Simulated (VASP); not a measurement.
# HfOs (P1) in VASP: notebook

HfOs is run at these levels: PBEsol; tasks: single point.

Program: VASP 6.6.1. These are calculated values, not measurements. Logs are shortened: lines on timing, memory, paths and dates and some standing lists are left out, and cuts for length are marked.

### Step 1. The cell of the first run

The typed cell holds 2 atoms: a = 3.222 Å, b = 3.274 Å, c = 3.250 Å, α = 90.54°, β = 89.27°, γ = 91.32°.

### Step 2. Single point, PBEsol

INCAR

```
SYSTEM = HfOs
  PREC = Accurate
  ENCUT = 520
  EDIFF = 1E-6
  ISMEAR = -1
  SIGMA = 0.1
  LREAL = .FALSE.
  LASPH = .TRUE.
  NELM = 60
  ALGO = Normal
  ISIF = 2
  LWAVE = .FALSE.
  LCHARG = .TRUE.
  GGA = PS
  LELF = .TRUE.
  LVHAR = .TRUE.
  NBANDS = 16
```

KPOINTS

```
regular mesh
0
G
  6 6 6
  0 0 0
```

POSCAR

```
HfOs
1.0
    3.2215727446     -0.0374274122      0.0203859098
   -0.0374274122      3.2738353488     -0.0152145575
    0.0203859098     -0.0152145575      3.2494161836
Hf Os
1 1
Direct
    0.9983100000      0.0017400000      0.9998800000
    0.4970200000      0.4970800000      0.5056600000
```

Potentials or basis: VASP PAW PBE potentials, release 64 (Hf_pv, Os).

Run with:

```
$ cat potpaw_PBE.64/Hf_pv/POTCAR potpaw_PBE.64/Os/POTCAR > POTCAR
$ mpirun -np 1 vasp_std > vasp.out
```

OUTCAR:

```text
SYSTEM = HfOs
   PREC = Accurate
   ENCUT = 520
   EDIFF = 1E-6
   ISMEAR = -1
   LREAL = .FALSE.
   LASPH = .TRUE.
   NELM = 60
   ISIF = 2
   GGA = PS

 ion  position               nearest neighbor table
   1  0.998  0.002  1.000-   2 2.77   2 2.79   2 2.79   2 2.81   2 2.81   2 2.82   2 2.84   2 2.87

   2  0.497  0.497  0.506-   1 2.77   1 2.79   1 2.79   1 2.81   1 2.81   1 2.82   1 2.84   1 2.87

  LATTYP: Found a triclinic cell.
 ALAT       =     7.8839475678
 B/A-ratio  =     0.4086600800
 C/A-ratio  =     0.9195419272
 COS(alpha) =     0.0009229007
 COS(beta)  =     0.5525512693
 COS(gamma) =     0.8129529960

  Lattice vectors:

 A1 = (  -6.4261039868,  -3.1837659669,  -3.2749734457)
 A2 = (  -3.2215727446,   0.0374274122,  -0.0203859098)
 A3 = (  -0.0033444074,  -3.2434062338,  -6.4836178097)

Analysis of symmetry for initial positions (statically):
=====================================================================
 Subroutine PRICEL returns:
 Original cell was already a primitive cell.

 Routine SETGRP: Setting up the symmetry group for a
 triclinic supercell.

 Subroutine GETGRP returns: Found  1 space group operations
 (whereof  1 operations were pure point group operations)
 out of a pool of  2 trial point group operations.

The static configuration has the point symmetry C_1 .

Analysis of symmetry for dynamics (positions and initial velocities):
=====================================================================
 Subroutine PRICEL returns:
 Original cell was already a primitive cell.

 Routine SETGRP: Setting up the symmetry group for a
 triclinic supercell.

 Subroutine GETGRP returns: Found  1 space group operations
 (whereof  1 operations were pure point group operations)
 out of a pool of  2 trial point group operations.

The dynamic configuration has the point symmetry C_1 .

 Subroutine INISYM returns: Found  1 space group operations
 (whereof  1 operations are pure point group operations),
 and found     1 'primitive' translations

----------------------------------------------------------------------------------------

                                     Primitive cell

  volume of cell :      34.2646

  direct lattice vectors                    reciprocal lattice vectors
     3.221572745 -0.037427412  0.020385910     0.310460745  0.003540300 -0.001931166
    -0.037427412  3.273835349 -0.015214557     0.003540300  0.305499154  0.001408211
     0.020385910 -0.015214557  3.249416184    -0.001931166  0.001408211  0.307766299

  length of vectors
     3.221854644  3.274084633  3.249515749     0.310486935  0.305522912  0.307775580

  position of ions in fractional coordinates (direct lattice)
     0.998310000  0.001740000  0.999880000
     0.497020000  0.497080000  0.505660000

  ion indices of the primitive-cell ions
   primitive index   ion index
                 1           1
                 2           2

----------------------------------------------------------------------------------------

 KPOINTS: regular mesh

Automatic generation of k-mesh.
 Grid dimensions read from file:
 generate k-points for:    6    6    6

 Generating k-lattice:

  Cartesian coordinates                     Fractional coordinates (reciprocal lattice)
     0.051743457  0.000590050 -0.000321861     0.166666667 -0.000000000  0.000000000
     0.000590050  0.050916526  0.000234702     0.000000000  0.166666667  0.000000000
    -0.000321861  0.000234702  0.051294383     0.000000000  0.000000000  0.166666667

  Length of vectors
     0.051747823  0.050920485  0.051295930

  Shift w.r.t. Gamma in fractional coordinates (k-lattice)
     0.000000000  0.000000000  0.000000000

 Subroutine IBZKPT returns following result:
 ===========================================

 Found    112 irreducible k-points:

 Following reciprocal coordinates:
            Coordinates               Weight
  0.000000  0.000000  0.000000      1.000000
  0.166667 -0.000000 -0.000000      2.000000
  0.333333 -0.000000 -0.000000      2.000000
  0.500000  0.000000  0.000000      1.000000
 -0.000000  0.166667  0.000000      2.000000
  0.166667  0.166667  0.000000      2.000000
[... 16 lines left out ...]
  0.333333 -0.000000  0.166667      2.000000
  0.500000  0.000000  0.166667      2.000000
 [... further k-points ...]
   k-points           NKPTS =    112   k-points in BZ     NKDIM =    112   number of bands    NBANDS=     16
   number of dos      NEDOS =    301   number of ions     NIONS =      2
   total plane-waves  NPLWV =  13824
   dimension x,y,z NGX =    24 NGY =   24 NGZ =   24
   dimension x,y,z NGXF=    48 NGYF=   48 NGZF=   48
   ions per type =               1   1
   NGX,Y,Z   is equivalent  to a cutoff of  12.38, 12.19, 12.28 a.u.
   NGXF,Y,Z  is equivalent  to a cutoff of  24.77, 24.37, 24.56 a.u.
 SYSTEM =  HfOs
   PREC   = accura    normal or accurate (medium, high low for compatibility)
   ISTART =      0    job   : 0-new  1-cont  2-samecut
   ICHARG =      2    charge: 1-file 2-atom 10-const
   ISPIN  =      1    spin polarized calculation?
   LNONCOLLINEAR =      F non collinear calculations
   LSORBIT =      F    spin-orbit coupling
   LASPH  =      T    aspherical Exc in radial PAW
   ENCUT  =  520.0 eV  38.22 Ry    6.18 a.u.   5.99  6.09  6.04*2*pi/ulx,y,z
   NELM   =     60;   NELMIN=  2; NELMDL= -5     # of ELM steps
   EDIFF  = 0.1E-05   stopping-criterion for ELM
   LREAL  =      F    real-space projection
   EDIFFG = 0.1E-04   stopping-criterion for IOM
   NSW    =      0    number of steps for IOM
   IBRION =     -1    ionic relax: 0-MD 1-quasi-New 2-CG
   NFREE  =      0    steps in history (QN), initial steepest desc. (CG)
   ISIF   =      2    stress and relaxation
   ISYM   =      2    0-nonsym 1-usesym 2-fastsym
   POTIM  = 0.5000    time-step for ionic-motion
   TEBEG  =    0.0;   TEEND  =   0.0 temperature during run
   PSTRESS=    0.0 pullay stress
   NELECT =      18.0000    total number of electrons
   NUPDOWN=      -1.0000    fix difference up-down
   EMIN   =  10.00;   EMAX   =-10.00  energy-range for DOS
   EFERMI =   0.00;   METHOD = LEGACY
   ISMEAR =    -1;   SIGMA  =   0.10  broadening in eV -4-tet -1-fermi 0-gaus
   EFERMI_NEDOS =   21; number of points for ismear=-14 and -15
   IALGO  =     38    algorithm
   IMIX   =      4    mixing-type and parameters
     AMIX     =   0.40;   BMIX     =  1.00
     AMIX_MAG =   1.60;   BMIX_MAG =  1.00
  volume/ion in A,a.u.               =      17.13       115.61
  Fermi-wavevector in a.u.,A,eV,Ry     =   1.320942  2.496218 23.740629  1.744887
  Thomas-Fermi vector in A             =   2.450731
   LORBIT       =      0    0 simple, 1 ext, 2 COOP (PROOUT), +10 PAW based schemes
   GGA     = PS    functional components
   LHFCALC =     F    Hartree Fock is set to
   AEXX    =    0.0000 exact exchange contribution
   IVDW    =     0    specifies the selected vdW correction
   LEPSILON=     F    determine dielectric tensor
   LRPA    =     F    only Hartree local field effects (RPA)
 non-spin polarized calculation
  energy-cutoff  :      520.00
  volume of cell :       34.26
 maximum number of plane-waves:       938
   NGX = 11   NGY = 13   NGZ = 13

 number of electron      18.0000003 magnetization

 Free energy of the ion-electron system (eV)
  ---------------------------------------------------
  ext. energy  EPLUGINS =         0.00000000
  ---------------------------------------------------
  free energy    TOTEN  =       -24.06835689 eV

  energy without entropy =      -24.04960420  energy(sigma->0) =      -24.05898055

 E-fermi :   7.0044     XC(G=0): -12.8305

 val. band max:        6.9952825126   @ k =   0.5000   0.1667   0.5000
 cond. band min:       7.0187406031   @ k =   0.5000   0.5000   0.1667
 fundamental gap:      0.0234580905
 Fermi energy:         7.0043641725

 k-point     1 :       0.0000    0.0000    0.0000
  band No.  band energies     occupation
      1     -23.4454      2.00000
      2     -23.4353      2.00000
      3     -23.4200      2.00000
      4      -2.1351      2.00000
      5       1.5566      2.00000
      6       1.5934      2.00000
[... 8 lines left out ...]
     15      14.6216      0.00000
     16      14.8644      0.00000

 k-point     2 :       0.1667   -0.0000   -0.0000
  band No.  band energies     occupation
      1     -23.5317      2.00000
      2     -23.4395      2.00000
      3     -23.4293      2.00000
      4      -1.5040      2.00000
      5       1.8509      2.00000
      6       2.0422      2.00000
[... 8 lines left out ...]
     15      13.3235      0.00000
     16      17.3990      0.00000

 k-point     3 :       0.3333   -0.0000   -0.0000
  band No.  band energies     occupation
      1     -23.7425      2.00000
      2     -23.4309      2.00000
      3     -23.4199      2.00000
      4       0.1594      2.00000
      5       2.6414      2.00000
      6       2.7993      2.00000
[... 8 lines left out ...]
     15      12.3858      0.00000
     16      19.8666      0.00000

 k-point     4 :       0.5000    0.0000    0.0000
  band No.  band energies     occupation
      1     -23.8450      2.00000
      2     -23.4265      2.00000
      3     -23.4152      2.00000
      4       1.8488      2.00000
      5       2.4306      2.00000
      6       3.2957      2.00000
[... 8 lines left out ...]
     15      13.1676      0.00000
     16      19.8627      0.00000
[... 324 lines left out ...]
 k-point    22 :       0.1667   -0.0000    0.1667
  band No.  band energies     occupation
      1     -23.5345      2.00000
      2     -23.5142      2.00000
      3     -23.4331      2.00000
      4      -0.9681      2.00000
      5       2.1137      2.00000
      6       2.4367      2.00000
[... 8 lines left out ...]
     15      14.7374      0.00000
     16      16.4460      0.00000

 k-point    23 :       0.3333   -0.0000    0.1667
  band No.  band energies     occupation
      1     -23.7259      2.00000
      2     -23.5074      2.00000
      3     -23.4211      2.00000
      4       0.4398      2.00000
      5       2.5360      2.00000
      6       3.2902      2.00000
[... 8 lines left out ...]
     15      13.1662      0.00000
     16      18.7011      0.00000

 k-point    24 :       0.5000    0.0000    0.1667
  band No.  band energies     occupation
      1     -23.8249      2.00000
      2     -23.4997      2.00000
      3     -23.4154      2.00000
      4       1.7968      2.00000
      5       2.2160      2.00000
      6       3.5635      2.00000
[... 8 lines left out ...]
     15      13.2519      0.00000
     16      19.6382      0.00000

 [... further k-points ...]

------------------------ aborting loop because EDIFF is reached ----------------------------------------

  FORCE on cell =-STRESS in cart. coord.  units (eV):
  Direction    XX          YY          ZZ          XY          YZ          ZX
  --------------------------------------------------------------------------------------
  -------------------------------------------------------------------------------------
  Total       -0.7382049     -1.5754672     -1.2107450      0.4848815      0.1851443     -0.2422772
  in kB      -34.5176709    -73.6671587    -56.6131402     22.6725410      8.6571490    -11.3286224
  external PRESSURE =     -54.9326566 kB  Pullay stress =       0.0000000 kB

 VOLUME and BASIS-vectors are now :
 -----------------------------------------------------------------------------
  energy-cutoff  :      520.00
  volume of cell :       34.26
      direct lattice vectors                 reciprocal lattice vectors
     3.221572745 -0.037427412  0.020385910     0.310460745  0.003540300 -0.001931166
    -0.037427412  3.273835349 -0.015214557     0.003540300  0.305499154  0.001408211
     0.020385910 -0.015214557  3.249416184    -0.001931166  0.001408211  0.307766299

 POSITION                                       TOTAL-FORCE (eV/Angst)
 -----------------------------------------------------------------------------------
      3.23645     -0.04688      3.26935        -0.041527     -0.108642      0.133139
      1.59289      1.60106      1.64567         0.041527      0.108642     -0.133139
 -----------------------------------------------------------------------------------
    total drift:                                0.000032     -0.000103      0.000094

  FREE ENERGIE OF THE ION-ELECTRON SYSTEM (eV)
  ---------------------------------------------------
  free  energy   TOTEN  =       -24.0683568872 eV

  energy  without entropy=      -24.0496042049  energy(sigma->0) =      -24.05898055
```

Wall time 24 s (1 thread of Intel Xeon Platinum 8375C at 2.90GHz (Ice Lake), shared host); peak memory 0.19 GiB.

What came out:

- Free energy: -24.0684 eV
- Pressure: -5.5 GPa
- Largest force: 0.177 eV/Å
- Band gap on the k mesh: zero (bands 9 and 10 overlap by 1.50 eV)

Forces in eV/Å, atoms in the order of the input:
```
Hf  -0.042 -0.109  0.133
Os   0.042  0.109 -0.133
```

Stress tensor (GPa, compression positive):
```
-3.45  2.27 -1.13
 2.27 -7.37  0.87
-1.13  0.87 -5.66
```

Caveat: the cell stands under tension; the PAW data sets were made with another functional, which shifts forces and pressure a little; spin-orbit coupling is left out, which moves the levels of the heavy elements.

### Step 3. Single point, PBEsol

This run uses another cell than the first one, of 17.22 Å³/atom.

INCAR

```
ALGO = Normal
EDIFF = 1E-6
ENCUT = 520
GGA = PS
ISIF = 2
ISMEAR = -1
LASPH = True
LCHARG = False
LREAL = False
LWAVE = False
NBANDS = 16
NELM = 60
PREC = Accurate
SIGMA = 0.1
```

KPOINTS

```
k-points
0
Gamma
  6 6 6
```

POSCAR

```
HfOs
1.0
    3.2269600000     -0.0374900000      0.0204200000
   -0.0374900000      3.2793100000     -0.0152400000
    0.0204200000     -0.0152400000      3.2548500000
Hf Os
1 1
Direct
    0.9983100000      0.0017400000      0.9998800000
    0.4970200000      0.4970800000      0.5056600000
```

Potentials or basis: VASP PAW PBE potentials, release 64 (Hf_pv, Os).

Run with:

```
$ cat potpaw_PBE.64/Hf_pv/POTCAR potpaw_PBE.64/Os/POTCAR > POTCAR
$ mpirun -np 1 vasp_std > vasp.out
```

Run time: 23 s. Hardware: 1 thread of Intel Xeon Platinum 8375C at 2.90GHz (Ice Lake), shared host; peak memory 0.19 GiB.

The run converged. Its results:

| Quantity | Value |
| --- | --- |
| Free energy | -24.0619 eV |
| Pressure | -6.6 GPa |
| Largest force | 0.173 eV/Å |
| Band gap on the k mesh | zero (bands 9 and 10 overlap by 1.48 eV) |

Forces in eV/Å, atoms in the order of the input:
```
Hf  -0.041 -0.106  0.130
Os   0.041  0.106 -0.130
```

Stress tensor (GPa, compression positive):
```
-4.56  2.23 -1.12
 2.23 -8.42  0.85
-1.12  0.85 -6.75
```

Levels at points of the mesh, in eV from the Fermi level:
```csv
k point,band 5,band 6,band 7,band 8,band 9,band 10,band 11,band 12,band 13,band 14
"(0.00, 0.00, 0.00)",-5.41,-5.37,-1.89,-1.75,-1.53,2.22,2.43,5.60,5.89,6.03
"(0.50, 0.00, 0.00)",-4.56,-3.68,-1.99,-1.94,-0.97,-0.89,0.98,1.11,1.20,3.92
"(0.00, 0.50, 0.00)",-4.68,-3.72,-1.92,-1.85,-1.06,-0.80,0.68,1.25,1.37,4.02
"(0.50, 0.50, 0.00)",-5.67,-3.51,-3.41,0.23,0.49,0.56,0.85,3.11,5.91,5.98
"(0.00, 0.00, 0.50)",-4.62,-3.70,-1.98,-1.86,-1.02,-0.84,0.81,1.13,1.34,3.97
"(0.50, 0.00, 0.50)",-5.67,-3.57,-3.52,0.34,0.59,0.64,0.83,3.25,5.97,6.05
"(0.00, 0.50, 0.50)",-5.68,-3.38,-3.35,0.22,0.38,0.55,0.68,2.96,5.82,6.06
"(0.50, 0.50, 0.50)",-3.31,-3.25,-2.27,-2.14,-2.05,0.34,0.45,3.94,6.03,6.17
```

Caveat: the cell stands under tension; the PAW data sets were made with another functional, which shifts forces and pressure a little; spin-orbit coupling is left out, which moves the levels of the heavy elements.

### Step 4. Single point, PBEsol

This run uses another cell than the first one, of 17.22 Å³/atom.

INCAR

```
SYSTEM = HfOs
PREC     = Accurate       ! precision mode
ENCUT    = 520            ! plane-wave cutoff, eV
EDIFF    = 1E-6           ! SCF threshold, eV
ISMEAR   = -1             ! smearing method
SIGMA    = 0.1            ! smearing width, eV
LREAL    = .FALSE.        ! projectors in reciprocal space
LASPH    = .TRUE.         ! aspherical terms in the spheres
NELM     = 60             ! most SCF steps
ALGO     = Normal         ! electronic algorithm
ISIF     = 2              ! what is computed and relaxed
LWAVE    = .FALSE.        ! write WAVECAR
LCHARG   = .TRUE.         ! write CHGCAR
GGA      = PS             ! functional
LELF     = .TRUE.         ! ELF
LVHAR    = .TRUE.       
NBANDS   = 16             ! bands
```

KPOINTS

```
Automatic mesh
0
G
  6 6 6
  0 0 0
```

POSCAR, as its differences from that of step 3:

```diff
@@ -9,2 +9,2 @@
     0.9983100000      0.0017400000      0.9998800000
-    0.4970200000      0.4970800000      0.5056600000
+    0.4982597698      0.4970941376      0.5056522882
```

Run with:

```
$ cat potpaw_PBE.64/Hf_pv/POTCAR potpaw_PBE.64/Os/POTCAR > POTCAR
$ mpirun -np 1 vasp_std > vasp.out
```

Wall time 24 s (1 thread of Intel Xeon Platinum 8375C at 2.90GHz (Ice Lake), shared host); peak memory 0.19 GiB.

Results (log left out):

```
Free energy            : -24.0620 eV
Pressure               : -6.6 GPa
Largest force          : 0.166 eV/Å
Band gap on the k mesh : zero (bands 9 and 10 overlap by 1.48 eV)
```

Forces in eV/Å, atoms in the order of the input:
```
Hf  -0.013 -0.104  0.129
Os   0.013  0.104 -0.129
```

Stress tensor (GPa, compression positive):
```
-4.57  2.23 -1.11
 2.23 -8.43  0.85
-1.11  0.85 -6.75
```

Levels at points of the mesh, in eV from the Fermi level:
| k point | band 5 | band 6 | band 7 | band 8 | band 9 | band 10 | band 11 | band 12 | band 13 | band 14 |
| --- | --- | --- | --- | --- | --- | --- | --- | --- | --- | --- |
| (0.00, 0.00, 0.00) | -5.41 | -5.37 | -1.89 | -1.75 | -1.53 | 2.22 | 2.43 | 5.60 | 5.89 | 6.03 |
| (0.50, 0.00, 0.00) | -4.56 | -3.68 | -1.99 | -1.94 | -0.97 | -0.89 | 0.98 | 1.11 | 1.20 | 3.92 |
| (0.00, 0.50, 0.00) | -4.68 | -3.72 | -1.92 | -1.85 | -1.06 | -0.80 | 0.68 | 1.25 | 1.37 | 4.02 |
| (0.50, 0.50, 0.00) | -5.67 | -3.51 | -3.41 | 0.23 | 0.49 | 0.56 | 0.85 | 3.11 | 5.91 | 5.98 |
| (0.00, 0.00, 0.50) | -4.62 | -3.70 | -1.98 | -1.86 | -1.02 | -0.84 | 0.81 | 1.13 | 1.34 | 3.97 |
| (0.50, 0.00, 0.50) | -5.67 | -3.57 | -3.52 | 0.34 | 0.59 | 0.65 | 0.83 | 3.25 | 5.97 | 6.05 |
| (0.00, 0.50, 0.50) | -5.68 | -3.39 | -3.35 | 0.22 | 0.38 | 0.55 | 0.68 | 2.96 | 5.82 | 6.06 |
| (0.50, 0.50, 0.50) | -3.31 | -3.25 | -2.27 | -2.14 | -2.05 | 0.34 | 0.45 | 3.94 | 6.03 | 6.17 |

Caveat: the cell stands under tension; the PAW data sets were made with another functional, which shifts forces and pressure a little; spin-orbit coupling is left out, which moves the levels of the heavy elements.

[end of part 1 of 2]
